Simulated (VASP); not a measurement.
# LiAsF6 (R-3) in VASP: single point with LDA

Aim: the single point of LiAsF6 with LDA.

Everything below comes from runs of VASP 6.6.1. Logs are shortened: lines on timing, memory, paths and dates and some standing lists are left out, and cuts for length are marked.

### 1 The cell of the first run

It takes space group R-3 (No. 148, trigonal). The conventional cell has a = 4.798 Å, b = 4.798 Å, c = 12.830 Å, α = 90.00°, β = 90.00°, γ = 120.00°. Within 2.6 Å of Li (site symmetry -3) lie 6 F at 1.96 Å. Within 2.3 Å of As (site symmetry -3) lie 6 F at 1.74 Å. Within 2.3 Å of F (site symmetry 1) lie 1 As at 1.74 Å and 1 Li at 1.96 Å.

### 2 Single point, LDA

Input file INCAR:

```
  ALGO = Normal
  EDIFF = 1E-7
  ENCUT = 520
  GGA = CA
  ISIF = 2
  ISMEAR = -1
  LASPH = T
  LCHARG = T
  LELF = T
  LREAL = F
  LVHAR = T
  LWAVE = F
  NBANDS = 35
  NELM = 80
  PREC = Accurate
  SIGMA = 0.01
```

Input file KPOINTS:

```
k-points
0
Gamma
  7 7 7
```

Input file POSCAR:

```
LiAsF6
1.0
    2.3990938286      1.3851174677      4.2766338843
   -2.3990938286      1.3851174677      4.2766338843
    0.0000000000     -2.7702349355      4.2766338843
Li As F
1 1 6
Direct
    0.5000000000      0.5000000000      0.5000000000
    1.0000000000      0.0000000000      0.0000000000
    0.7692907904      0.3574328976      0.1076253512
    0.3574328976      0.1076253512      0.7692907904
    0.1076253512      0.7692907904      0.3574328976
    0.6425671024      0.8923746488      0.2307092096
    0.8923746488      0.2307092096      0.6425671024
    0.2307092096      0.6425671024      0.8923746488
```

Potentials or basis: VASP PAW LDA potentials, release 64 (Li_sv, As, F).

Started as:

```bash
$ cat potpaw_LDA.64/Li_sv/POTCAR potpaw_LDA.64/As/POTCAR potpaw_LDA.64/F/POTCAR > POTCAR
$ mpirun -np 1 vasp_std > vasp.out
```

OUTCAR:

```text
EDIFF = 1E-7
   ENCUT = 520
   GGA = CA
   ISIF = 2
   ISMEAR = -1
   LASPH = T
   LREAL = F
   NELM = 80
   PREC = Accurate

 ion  position               nearest neighbor table
   1  0.500  0.500  0.500-   4 1.96   6 1.96   3 1.96   8 1.96   7 1.96   5 1.96
   2  0.000  0.000  0.000-   4 1.74   6 1.74   5 1.74   7 1.74   3 1.74   8 1.74
   3  0.769  0.357  0.108-   2 1.74   1 1.96
   4  0.357  0.108  0.769-   2 1.74   1 1.96
   5  0.108  0.769  0.357-   2 1.74   1 1.96
   6  0.643  0.892  0.231-   2 1.74   1 1.96
   7  0.892  0.231  0.643-   2 1.74   1 1.96
   8  0.231  0.643  0.892-   2 1.74   1 1.96

  LATTYP: Found a trigonal (rhomboedric) cell.
 ALAT       =     5.0954684748
 COS(alpha) =     0.5566402896

  Lattice vectors:

 A1 = (   2.3990938286,   1.3851174677,   4.2766338843)
 A2 = (  -2.3990938286,   1.3851174677,   4.2766338843)
 A3 = (   0.0000000000,  -2.7702349355,   4.2766338843)

Analysis of symmetry for initial positions (statically):
=====================================================================
 Subroutine PRICEL returns:
 Original cell was already a primitive cell.

 Routine SETGRP: Setting up the symmetry group for a
 trigonal (rhombohedral) supercell.

 Subroutine GETGRP returns: Found  6 space group operations
 (whereof  6 operations were pure point group operations)
 out of a pool of 12 trial point group operations.

The static configuration has the point symmetry S_6 .

Analysis of symmetry for dynamics (positions and initial velocities):
=====================================================================
 Subroutine PRICEL returns:
 Original cell was already a primitive cell.

 Routine SETGRP: Setting up the symmetry group for a
 trigonal (rhombohedral) supercell.

 Subroutine GETGRP returns: Found  6 space group operations
 (whereof  6 operations were pure point group operations)
 out of a pool of 12 trial point group operations.

The dynamic configuration has the point symmetry S_6 .

 Subroutine INISYM returns: Found  6 space group operations
 (whereof  6 operations are pure point group operations),
 and found     1 'primitive' translations

----------------------------------------------------------------------------------------

                                     Primitive cell

  volume of cell :      85.2682

  direct lattice vectors                    reciprocal lattice vectors
     2.399093829  1.385117468  4.276633884     0.208412024  0.120326738  0.077942920
    -2.399093829  1.385117468  4.276633884    -0.208412024  0.120326738  0.077942920
     0.000000000 -2.770234935  4.276633884     0.000000000 -0.240653476  0.077942920

  length of vectors
     5.095468475  5.095468475  5.095468475     0.252960855  0.252960855  0.252960855

  position of ions in fractional coordinates (direct lattice)
     0.500000000  0.500000000  0.500000000
     0.000000000  0.000000000  0.000000000
     0.769290790  0.357432898  0.107625351
     0.357432898  0.107625351  0.769290790
     0.107625351  0.769290790  0.357432898
     0.642567102  0.892374649  0.230709210
     0.892374649  0.230709210  0.642567102
     0.230709210  0.642567102  0.892374649

  ion indices of the primitive-cell ions
   primitive index   ion index
                 1           1
                 2           2
                 3           3
                 4           4
                 5           5
                 6           6
                 7           7
                 8           8

----------------------------------------------------------------------------------------

 KPOINTS: k-points

Automatic generation of k-mesh.
 Grid dimensions read from file:
 generate k-points for:    7    7    7

 Generating k-lattice:

  Cartesian coordinates                     Fractional coordinates (reciprocal lattice)
     0.029773146  0.017189534  0.011134703     0.142857143  0.000000000  0.000000000
    -0.029773146  0.017189534  0.011134703     0.000000000  0.142857143  0.000000000
     0.000000000 -0.034379068  0.011134703     0.000000000  0.000000000  0.142857143

  Length of vectors
     0.036137265  0.036137265  0.036137265

  Shift w.r.t. Gamma in fractional coordinates (k-lattice)
     0.000000000  0.000000000  0.000000000

 Subroutine IBZKPT returns following result:
 ===========================================

 Found     60 irreducible k-points:

 Following reciprocal coordinates:
            Coordinates               Weight
  0.000000  0.000000  0.000000      1.000000
  0.142857  0.000000  0.000000      6.000000
  0.285714 -0.000000  0.000000      6.000000
  0.428571  0.000000  0.000000      6.000000
  0.142857  0.142857  0.000000      6.000000
  0.285714  0.142857 -0.000000      6.000000
[... 16 lines left out ...]
  0.142857  0.142857  0.142857      2.000000
  0.285714  0.142857  0.142857      6.000000
 [... further k-points ...]
   k-points           NKPTS =     60   k-points in BZ     NKDIM =     60   number of bands    NBANDS=     35
   number of dos      NEDOS =    301   number of ions     NIONS =      8
   total plane-waves  NPLWV =  64000
   dimension x,y,z NGX =    40 NGY =   40 NGZ =   40
   dimension x,y,z NGXF=    80 NGYF=   80 NGZF=   80
   ions per type =               1   1   6
   NGX,Y,Z   is equivalent  to a cutoff of  13.05, 13.05, 13.05 a.u.
   NGXF,Y,Z  is equivalent  to a cutoff of  26.10, 26.10, 26.10 a.u.
 SYSTEM =  unknown system
   PREC   = accura    normal or accurate (medium, high low for compatibility)
   ISTART =      0    job   : 0-new  1-cont  2-samecut
   ICHARG =      2    charge: 1-file 2-atom 10-const
   ISPIN  =      1    spin polarized calculation?
   LNONCOLLINEAR =      F non collinear calculations
   LSORBIT =      F    spin-orbit coupling
   LASPH  =      T    aspherical Exc in radial PAW
   ENCUT  =  520.0 eV  38.22 Ry    6.18 a.u.   9.47  9.47  9.47*2*pi/ulx,y,z
   NELM   =     80;   NELMIN=  2; NELMDL= -5     # of ELM steps
   EDIFF  = 0.1E-06   stopping-criterion for ELM
   LREAL  =      F    real-space projection
   EDIFFG = 0.1E-05   stopping-criterion for IOM
   NSW    =      0    number of steps for IOM
   IBRION =     -1    ionic relax: 0-MD 1-quasi-New 2-CG
   NFREE  =      0    steps in history (QN), initial steepest desc. (CG)
   ISIF   =      2    stress and relaxation
   ISYM   =      2    0-nonsym 1-usesym 2-fastsym
   POTIM  = 0.5000    time-step for ionic-motion
   TEBEG  =    0.0;   TEEND  =   0.0 temperature during run
   PSTRESS=    0.0 pullay stress
   NELECT =      50.0000    total number of electrons
   NUPDOWN=      -1.0000    fix difference up-down
   EMIN   =  10.00;   EMAX   =-10.00  energy-range for DOS
   EFERMI =   0.00;   METHOD = LEGACY
   ISMEAR =    -1;   SIGMA  =   0.01  broadening in eV -4-tet -1-fermi 0-gaus
   EFERMI_NEDOS =   21; number of points for ismear=-14 and -15
   IALGO  =     38    algorithm
   IMIX   =      4    mixing-type and parameters
     AMIX     =   0.40;   BMIX     =  1.00
     AMIX_MAG =   1.60;   BMIX_MAG =  1.00
  volume/ion in A,a.u.               =      10.66        71.93
  Fermi-wavevector in a.u.,A,eV,Ry     =   1.370258  2.589413 25.546406  1.877608
  Thomas-Fermi vector in A             =   2.496061
   LORBIT       =      0    0 simple, 1 ext, 2 COOP (PROOUT), +10 PAW based schemes
   GGA     = CA    functional components
   LHFCALC =     F    Hartree Fock is set to
   AEXX    =    0.0000 exact exchange contribution
   IVDW    =     0    specifies the selected vdW correction
   LEPSILON=     F    determine dielectric tensor
   LRPA    =     F    only Hartree local field effects (RPA)
 non-spin polarized calculation
  energy-cutoff  :      520.00
  volume of cell :       85.27
 maximum number of plane-waves:      2310
 NGX is ok and might be reduce to    40
   NGX = 19   NGY = 19   NGZ = 19

 number of electron      50.0000013 magnetization

 Free energy of the ion-electron system (eV)
  ---------------------------------------------------
  ext. energy  EPLUGINS =         0.00000000
  ---------------------------------------------------
  free energy    TOTEN  =       -40.60889751 eV

  energy without entropy =      -40.60889751  energy(sigma->0) =      -40.60889751

 E-fermi :  -1.8042     XC(G=0): -10.3988

 val. band max:       -2.1835895597   @ k =  -0.2857   0.0000  -0.1429
 cond. band min:       3.5325353015   @ k =   0.0000   0.0000   0.0000
 fundamental gap:      5.7161248612
 Fermi energy:        -1.8042138129

 k-point     1 :       0.0000    0.0000    0.0000
  band No.  band energies     occupation
      1     -41.5691      2.00000
      2     -24.5547      2.00000
      3     -22.6309      2.00000
      4     -22.5681      2.00000
      5     -22.5681      2.00000
      6     -21.8197      2.00000
[... 27 lines left out ...]
     34      14.6555      0.00000
     35      15.0472      0.00000

 k-point     2 :       0.1429    0.0000    0.0000
  band No.  band energies     occupation
      1     -41.5690      2.00000
      2     -24.5213      2.00000
      3     -22.6348      2.00000
      4     -22.6030      2.00000
      5     -22.5687      2.00000
      6     -21.8335      2.00000
[... 27 lines left out ...]
     34      14.5587      0.00000
     35      15.1115      0.00000

 k-point     3 :       0.2857   -0.0000    0.0000
  band No.  band energies     occupation
      1     -41.5690      2.00000
      2     -24.4399      2.00000
      3     -22.7334      2.00000
      4     -22.6035      2.00000
      5     -22.5629      2.00000
      6     -21.8659      2.00000
[... 27 lines left out ...]
     34      14.5093      0.00000
     35      15.1765      0.00000
[... 723 lines left out ...]
 k-point    23 :       0.1429    0.1429    0.1429
  band No.  band energies     occupation
      1     -41.5690      2.00000
      2     -24.5282      2.00000
      3     -22.6722      2.00000
      4     -22.5657      2.00000
      5     -22.5657      2.00000
      6     -21.8239      2.00000
[... 27 lines left out ...]
     34      14.4320      0.00000
     35      15.2249      0.00000

 k-point    24 :       0.2857    0.1429    0.1429
  band No.  band energies     occupation
      1     -41.5690      2.00000
      2     -24.4817      2.00000
      3     -22.6943      2.00000
      4     -22.6158      2.00000
      5     -22.5527      2.00000
      6     -21.8526      2.00000
[... 27 lines left out ...]
     34      14.5131      0.00000
     35      15.1991      0.00000

 [... further k-points ...]

------------------------ aborting loop because EDIFF is reached ----------------------------------------

  FORCE on cell =-STRESS in cart. coord.  units (eV):
  Direction    XX          YY          ZZ          XY          YZ          ZX
  --------------------------------------------------------------------------------------
  -------------------------------------------------------------------------------------
  Total        0.7862130      0.7862130      0.8297490      0.0000000     -0.0000000      0.0000000
  in kB       14.7728278     14.7728278     15.5908636      0.0000000     -0.0000000      0.0000000
  external PRESSURE =      15.0455064 kB  Pullay stress =       0.0000000 kB

 VOLUME and BASIS-vectors are now :
 -----------------------------------------------------------------------------
  energy-cutoff  :      520.00
  volume of cell :       85.27
      direct lattice vectors                 reciprocal lattice vectors
     2.399093829  1.385117468  4.276633884     0.208412024  0.120326738  0.077942920
    -2.399093829  1.385117468  4.276633884    -0.208412024  0.120326738  0.077942920
     0.000000000 -2.770234935  4.276633884     0.000000000 -0.240653476  0.077942920

 POSITION                                       TOTAL-FORCE (eV/Angst)
 -----------------------------------------------------------------------------------
      0.00000     -0.00000      6.41495        -0.000000     -0.000000     -0.000000
      0.00000      0.00000      0.00000         0.000000     -0.000000     -0.000000
      0.98809      1.26250      5.27886        -0.249026     -0.027222      0.178143
      0.59931     -1.48696      5.27886         0.100938      0.229274      0.178143
     -1.58740      0.22446      5.27886         0.148088     -0.202052      0.178143
     -0.59931      1.48696      7.55104        -0.100938     -0.229274     -0.178143
      1.58740     -0.22446      7.55104        -0.148088      0.202052     -0.178143
     -0.98809     -1.26250      7.55104         0.249026      0.027222     -0.178143
 -----------------------------------------------------------------------------------
    total drift:                               -0.000000      0.000000     -0.000000

  FREE ENERGIE OF THE ION-ELECTRON SYSTEM (eV)
  ---------------------------------------------------
  free  energy   TOTEN  =       -40.6088975125 eV

  energy  without entropy=      -40.6088975125  energy(sigma->0) =      -40.60889751
```

Run time: 1.9 min. Hardware: 1 thread of Intel Xeon 6975P-C (Granite Rapids), shared host; peak memory 0.28 GiB.

Results:

| Property | Result |
| --- | --- |
| Free energy | -40.6089 eV |
| Largest force | 0.307 eV/Å |
| Band gap on the k mesh | 5.72 eV (least direct gap 5.75 eV) |

Forces in eV/Å, atoms in the order of the input:
```
Li   0.000  0.000  0.000
As   0.000  0.000  0.000
F   -0.249 -0.027  0.178
F    0.101  0.229  0.178
F    0.148 -0.202  0.178
F   -0.101 -0.229 -0.178
F   -0.148  0.202 -0.178
F    0.249  0.027 -0.178
```

Levels at points of the mesh, in eV from the valence-band top:
```tsv
k point	band 23	band 24	band 25	band 26	band 27	band 28
(0.00, 0.00, 0.00)	-0.36	-0.03	-0.03	5.72	11.43	11.52
```

Caveat: the cutoff is under 1.25 times the usual one of these potentials, so pressure, stress and relaxed cells hold a basis-set (Pulay) error. A k mesh can miss the band edges.
